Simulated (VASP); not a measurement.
# Li8Ag7 (a cell with a defect) in VASP: relaxation of the atoms with PBEsol

Aim: the relaxation of the atoms of Li8Ag7 (a cell with a defect) with PBEsol.

Everything below comes from runs of VASP 6.6.1. Logs are shortened: lines on timing, memory, paths and dates and some standing lists are left out, and cuts for length are marked.

### Step 1. The cell of the first run

The cell holds a defect, 15 atoms: a = 6.336 Å, b = 6.336 Å, c = 6.336 Å, α = 90.00°, β = 90.00°, γ = 90.00°.

### Step 2. Relaxation of the atoms, PBEsol

INCAR

```
PREC     = Accurate       # precision mode
ENCUT    = 520            # plane-wave cutoff, eV
EDIFF    = 1E-7           # SCF threshold, eV
ISMEAR   = -1             # smearing method
SIGMA    = 0.05           # smearing width, eV
LREAL    = Auto         
LASPH    = True           # aspherical terms in the spheres
NELM     = 80             # most SCF steps
ALGO     = Normal         # electronic algorithm
ISIF     = 2              # what is computed and relaxed
LWAVE    = False          # write WAVECAR
LCHARG   = False          # write CHGCAR
GGA      = PS             # functional
IBRION   = 2              # ionic algorithm
NSW      = 60             # ionic steps
EDIFFG   = -0.04          # ionic threshold
KPAR     = 4
```

KPOINTS

```
regular mesh
0
Gamma
  6 6 6
```

POSCAR

```
Li8Ag7
1.0
    6.3360000000      0.0000000000      0.0000000000
    0.0000000000      6.3360000000      0.0000000000
    0.0000000000      0.0000000000      6.3360000000
Ag Li
7 8
Direct
    0.2500000000      0.2500000000      0.2500000000
    0.2500000000      0.2500000000      0.7500000000
    0.2500000000      0.7500000000      0.2500000000
    0.2500000000      0.7500000000      0.7500000000
    0.7500000000      0.2500000000      0.7500000000
    0.7500000000      0.7500000000      0.2500000000
    0.7500000000      0.7500000000      0.7500000000
    0.0000000000      0.0000000000      0.0000000000
    0.0000000000      0.0000000000      0.5000000000
    0.0000000000      0.5000000000      0.0000000000
    0.0000000000      0.5000000000      0.5000000000
    0.5000000000      0.0000000000      0.0000000000
    0.5000000000      0.0000000000      0.5000000000
    0.5000000000      0.5000000000      0.0000000000
    0.5000000000      0.5000000000      0.5000000000
```

Potentials or basis: VASP PAW PBE potentials, release 64 (Ag, Li_sv).

Command:

```bash
> cat potpaw_PBE.64/Ag/POTCAR potpaw_PBE.64/Li_sv/POTCAR > POTCAR
> mpirun -np 4 vasp_std > vasp.out
```

OUTCAR:

```text
PREC = Accurate
   ENCUT = 520
   EDIFF = 1E-7
   ISMEAR = -1
   LREAL = Auto
   LASPH = True
   NELM = 80
   ISIF = 2
   GGA = PS
   IBRION = 2
   NSW = 60
   EDIFFG = -0.04

 ion  position               nearest neighbor table
   1  0.250  0.250  0.250-   8 2.74   9 2.74  10 2.74  11 2.74  12 2.74  13 2.74  14 2.74  15 2.74
                             2 3.17   3 3.17   2 3.17   3 3.17
   2  0.250  0.250  0.750-   8 2.74   9 2.74  10 2.74  11 2.74  12 2.74  13 2.74  14 2.74  15 2.74
                             5 3.17   1 3.17   4 3.17   1 3.17   4 3.17   5 3.17
   3  0.250  0.750  0.250-   8 2.74   9 2.74  10 2.74  11 2.74  12 2.74  13 2.74  14 2.74  15 2.74
                             6 3.17   1 3.17   4 3.17   4 3.17   1 3.17   6 3.17
   4  0.250  0.750  0.750-   8 2.74   9 2.74  10 2.74  11 2.74  12 2.74  13 2.74  14 2.74  15 2.74
                             7 3.17   2 3.17   3 3.17   3 3.17   2 3.17   7 3.17
   5  0.750  0.250  0.750-   8 2.74   9 2.74  10 2.74  11 2.74  12 2.74  13 2.74  14 2.74  15 2.74
                             2 3.17   7 3.17   7 3.17   2 3.17
   6  0.750  0.750  0.250-   8 2.74   9 2.74  10 2.74  11 2.74  12 2.74  13 2.74  14 2.74  15 2.74
                             3 3.17   7 3.17   7 3.17   3 3.17
   7  0.750  0.750  0.750-   8 2.74   9 2.74  10 2.74  11 2.74  12 2.74  13 2.74  14 2.74  15 2.74
                             6 3.17   4 3.17   5 3.17   6 3.17   5 3.17   4 3.17
   8  0.000  0.000  0.000-   1 2.74   2 2.74   3 2.74   4 2.74   5 2.74   6 2.74   7 2.74
   9  0.000  0.000  0.500-   1 2.74   2 2.74   3 2.74   4 2.74   5 2.74   6 2.74   7 2.74
  10  0.000  0.500  0.000-   1 2.74   2 2.74   3 2.74   4 2.74   5 2.74   6 2.74   7 2.74
  11  0.000  0.500  0.500-   1 2.74   2 2.74   3 2.74   4 2.74   5 2.74   6 2.74   7 2.74
  12  0.500  0.000  0.000-   1 2.74   2 2.74   3 2.74   4 2.74   5 2.74   6 2.74   7 2.74
  13  0.500  0.000  0.500-   1 2.74   2 2.74   3 2.74   4 2.74   5 2.74   6 2.74   7 2.74
  14  0.500  0.500  0.000-   1 2.74   2 2.74   3 2.74   4 2.74   5 2.74   6 2.74   7 2.74
  15  0.500  0.500  0.500-   1 2.74   2 2.74   3 2.74   4 2.74   5 2.74   6 2.74   7 2.74

  LATTYP: Found a simple cubic cell.
 ALAT       =     6.3360000000

  Lattice vectors:

 A1 = (   6.3360000000,   0.0000000000,   0.0000000000)
 A2 = (   0.0000000000,   6.3360000000,   0.0000000000)
 A3 = (   0.0000000000,   0.0000000000,   6.3360000000)

Analysis of symmetry for initial positions (statically):
=====================================================================
 Subroutine PRICEL returns:
 Original cell was already a primitive cell.

 Routine SETGRP: Setting up the symmetry group for a
 simple cubic supercell.

 Subroutine GETGRP returns: Found 48 space group operations
 (whereof  6 operations were pure point group operations)
 out of a pool of 48 trial point group operations.

The static configuration has the point symmetry C_3v.
 The point group associated with its full space group is O_h .

Analysis of symmetry for dynamics (positions and initial velocities):
=====================================================================
 Subroutine PRICEL returns:
 Original cell was already a primitive cell.

 Routine SETGRP: Setting up the symmetry group for a
 simple cubic supercell.

 Subroutine GETGRP returns: Found 48 space group operations
 (whereof  6 operations were pure point group operations)
 out of a pool of 48 trial point group operations.

The dynamic configuration has the point symmetry C_3v.
 The point group associated with its full space group is O_h .

 Subroutine INISYM returns: Found 48 space group operations
 (whereof  6 operations are pure point group operations),
 and found     1 'primitive' translations

----------------------------------------------------------------------------------------

                                     Primitive cell

  volume of cell :     254.3581

  direct lattice vectors                    reciprocal lattice vectors
     6.336000000  0.000000000  0.000000000     0.157828283  0.000000000  0.000000000
     0.000000000  6.336000000  0.000000000     0.000000000  0.157828283  0.000000000
     0.000000000  0.000000000  6.336000000     0.000000000  0.000000000  0.157828283

  length of vectors
     6.336000000  6.336000000  6.336000000     0.157828283  0.157828283  0.157828283

  position of ions in fractional coordinates (direct lattice)
[... 51 lines left out ...]

  Shift w.r.t. Gamma in fractional coordinates (k-lattice)
     0.000000000  0.000000000  0.000000000

 Subroutine IBZKPT returns following result:
 ===========================================

 Found     20 irreducible k-points:

 Following reciprocal coordinates:
            Coordinates               Weight
  0.000000  0.000000  0.000000      1.000000
  0.166667  0.000000  0.000000      6.000000
  0.333333  0.000000  0.000000      6.000000
  0.500000  0.000000  0.000000      3.000000
  0.166667  0.166667  0.000000     12.000000
  0.333333  0.166667  0.000000     24.000000
[... 12 lines left out ...]
  0.500000  0.500000  0.333333      6.000000
  0.500000  0.500000  0.500000      1.000000
   k-points           NKPTS =     20   k-points in BZ     NKDIM =     20   number of bands    NBANDS=     60
   number of dos      NEDOS =    301   number of ions     NIONS =     15
   total plane-waves  NPLWV = 110592
   dimension x,y,z NGX =    48 NGY =   48 NGZ =   48
   dimension x,y,z NGXF=    96 NGYF=   96 NGZF=   96
   ions per type =               7   8
   NGX,Y,Z   is equivalent  to a cutoff of  12.59, 12.59, 12.59 a.u.
   NGXF,Y,Z  is equivalent  to a cutoff of  25.19, 25.19, 25.19 a.u.
 SYSTEM =  unknown system
   PREC   = accura    normal or accurate (medium, high low for compatibility)
   ISTART =      0    job   : 0-new  1-cont  2-samecut
   ICHARG =      2    charge: 1-file 2-atom 10-const
   ISPIN  =      1    spin polarized calculation?
   LNONCOLLINEAR =      F non collinear calculations
   LSORBIT =      F    spin-orbit coupling
   LASPH  =      T    aspherical Exc in radial PAW
   ENCUT  =  520.0 eV  38.22 Ry    6.18 a.u.  11.78 11.78 11.78*2*pi/ulx,y,z
   NELM   =     80;   NELMIN=  2; NELMDL= -5     # of ELM steps
   EDIFF  = 0.1E-06   stopping-criterion for ELM
   LREAL  =      T    real-space projection
   EDIFFG = -.4E-01   stopping-criterion for IOM
   NSW    =     60    number of steps for IOM
   IBRION =      2    ionic relax: 0-MD 1-quasi-New 2-CG
   NFREE  =      1    steps in history (QN), initial steepest desc. (CG)
   ISIF   =      2    stress and relaxation
   ISYM   =      2    0-nonsym 1-usesym 2-fastsym
   POTIM  = 0.5000    time-step for ionic-motion
   TEBEG  =    0.0;   TEEND  =   0.0 temperature during run
   PSTRESS=    0.0 pullay stress
   NELECT =     101.0000    total number of electrons
   NUPDOWN=      -1.0000    fix difference up-down
   EMIN   =  10.00;   EMAX   =-10.00  energy-range for DOS
   EFERMI =   0.00;   METHOD = LEGACY
   ISMEAR =    -1;   SIGMA  =   0.05  broadening in eV -4-tet -1-fermi 0-gaus
   EFERMI_NEDOS =   21; number of points for ismear=-14 and -15
   IALGO  =     38    algorithm
   IMIX   =      4    mixing-type and parameters
     AMIX     =   0.40;   BMIX     =  1.00
     AMIX_MAG =   1.60;   BMIX_MAG =  1.00
  volume/ion in A,a.u.               =      16.96       114.43
  Fermi-wavevector in a.u.,A,eV,Ry     =   1.203280  2.273870 19.699649  1.447883
  Thomas-Fermi vector in A             =   2.339038
   LORBIT       =      0    0 simple, 1 ext, 2 COOP (PROOUT), +10 PAW based schemes
   GGA     = PS    functional components
   LHFCALC =     F    Hartree Fock is set to
   AEXX    =    0.0000 exact exchange contribution
   IVDW    =     0    specifies the selected vdW correction
   LEPSILON=     F    determine dielectric tensor
   LRPA    =     F    only Hartree local field effects (RPA)
 conjugate gradient relaxation of ions
 non-spin polarized calculation
  energy-cutoff  :      520.00
  volume of cell :      254.36
 maximum number of plane-waves:      6892
 NGX is ok and might be reduce to    48
   NGX = 23   NGY = 23   NGZ = 23

 number of electron     100.9999949 magnetization

 Free energy of the ion-electron system (eV)
  ---------------------------------------------------
  ext. energy  EPLUGINS =         0.00000000
  ---------------------------------------------------
  free energy    TOTEN  =       -41.01349351 eV

  energy without entropy =      -40.96877077  energy(sigma->0) =      -40.99113214

 E-fermi :   4.3957     XC(G=0):  -9.8056

 val. band max:        4.3670557542   @ k =   0.1667   0.0000   0.0000
 cond. band min:       4.3988951223   @ k =   0.5000   0.1667   0.1667
 fundamental gap:      0.0318393681
 Fermi energy:         4.3956583653

 k-point     1 :       0.0000    0.0000    0.0000
  band No.  band energies     occupation
      1     -40.9377      2.00000
      2     -40.9325      2.00000
      3     -40.9325      2.00000
      4     -40.9325      2.00000
      5     -40.9282      2.00000
      6     -40.9282      2.00000
[... 1249 lines left out ...]
     59       8.4847      0.00000
     60       8.4965      0.00000

------------------------ aborting loop because EDIFF is reached ----------------------------------------

  FORCE on cell =-STRESS in cart. coord.  units (eV):
  Direction    XX          YY          ZZ          XY          YZ          ZX
  --------------------------------------------------------------------------------------
  -------------------------------------------------------------------------------------
  Total       -3.6336420     -3.6336420     -3.6336420      0.0000000     -0.0000000     -0.0000000
  in kB      -22.8879669    -22.8879669    -22.8879669      0.0000000     -0.0000000     -0.0000000
  external PRESSURE =     -22.8879669 kB  Pullay stress =       0.0000000 kB

 VOLUME and BASIS-vectors are now :
 -----------------------------------------------------------------------------
  energy-cutoff  :      520.00
  volume of cell :      254.36
      direct lattice vectors                 reciprocal lattice vectors
     6.336000000  0.000000000  0.000000000     0.157828283  0.000000000  0.000000000
     0.000000000  6.336000000  0.000000000     0.000000000  0.157828283  0.000000000
     0.000000000  0.000000000  6.336000000     0.000000000  0.000000000  0.157828283

 POSITION                                       TOTAL-FORCE (eV/Angst)
 -----------------------------------------------------------------------------------
      1.58400      1.58400      1.58400        -0.000000     -0.000000     -0.000000
      1.58400      1.58400      4.75200        -0.000000     -0.000000     -0.000000
      1.58400      4.75200      1.58400        -0.000000     -0.000000     -0.000000
      1.58400      4.75200      4.75200        -0.000000     -0.000000     -0.000000
      4.75200      1.58400      4.75200        -0.000000     -0.000000     -0.000000
      4.75200      4.75200      1.58400        -0.000000     -0.000000     -0.000000
      4.75200      4.75200      4.75200        -0.000000     -0.000000     -0.000000
      0.00000      0.00000      0.00000        -0.020976      0.020976      0.020976
      0.00000      0.00000      3.16800        -0.020976      0.020976     -0.020976
      0.00000      3.16800      0.00000        -0.020976     -0.020976      0.020976
      0.00000      3.16800      3.16800        -0.020976     -0.020976     -0.020976
      3.16800      0.00000      0.00000         0.020976      0.020976      0.020976
      3.16800      0.00000      3.16800         0.020976      0.020976     -0.020976
      3.16800      3.16800      0.00000         0.020976     -0.020976      0.020976
      3.16800      3.16800      3.16800         0.020976     -0.020976     -0.020976
 -----------------------------------------------------------------------------------
    total drift:                                0.000000      0.000000      0.000000

  FREE ENERGIE OF THE ION-ELECTRON SYSTEM (eV)
  ---------------------------------------------------
  free  energy   TOTEN  =       -41.0134935134 eV

  energy  without entropy=      -40.9687707671  energy(sigma->0) =      -40.99113214

 reached required accuracy - stopping structural energy minimisation
```

Run time: 4.3 min. Hardware: 4 MPI ranks of Intel Xeon Platinum 8259CL at 2.50GHz (Skylake/Cascade Lake), shared host; peak memory 0.43 GiB.

Results:

```
Free energy                  : -41.0135 eV
Largest force after relaxing : 0.036 eV/Å
Band gap on the k mesh       : zero (an odd number of electrons rules out a gap without spin polarisation)
```

Forces in eV/Å, atoms in the order of the input:
```
Ag   0.000  0.000  0.000
Ag   0.000  0.000  0.000
Ag   0.000  0.000  0.000
Ag   0.000  0.000  0.000
Ag   0.000  0.000  0.000
Ag   0.000  0.000  0.000
Ag   0.000  0.000  0.000
Li  -0.021  0.021  0.021
Li  -0.021  0.021 -0.021
Li  -0.021 -0.021  0.021
Li  -0.021 -0.021 -0.021
Li   0.021  0.021  0.021
Li   0.021  0.021 -0.021
Li   0.021 -0.021  0.021
Li   0.021 -0.021 -0.021
```

Final structure:
```
Ag Li
1.0
     6.33600    0.00000    0.00000
     0.00000    6.33600    0.00000
     0.00000    0.00000    6.33600
Ag Li
7 8
Direct
  0.25000 0.25000 0.25000
  0.25000 0.25000 0.75000
  0.25000 0.75000 0.25000
  0.25000 0.75000 0.75000
  0.75000 0.25000 0.75000
  0.75000 0.75000 0.25000
  0.75000 0.75000 0.75000
  0.00000 0.00000 0.00000
  0.00000 0.00000 0.50000
  0.00000 0.50000 0.00000
  0.00000 0.50000 0.50000
  0.50000 0.00000 0.00000
  0.50000 0.00000 0.50000
  0.50000 0.50000 0.00000
  0.50000 0.50000 0.50000
```

Caveat: the cutoff is under 1.25 times the usual one of these potentials, so pressure, stress and relaxed cells hold a basis-set (Pulay) error; the relaxation stopped at its first step, so nothing moved; the PAW data sets were made with another functional, which shifts forces and pressure a little.

The gap in the log of VASP goes by the Fermi energy; the results here count the filled bands.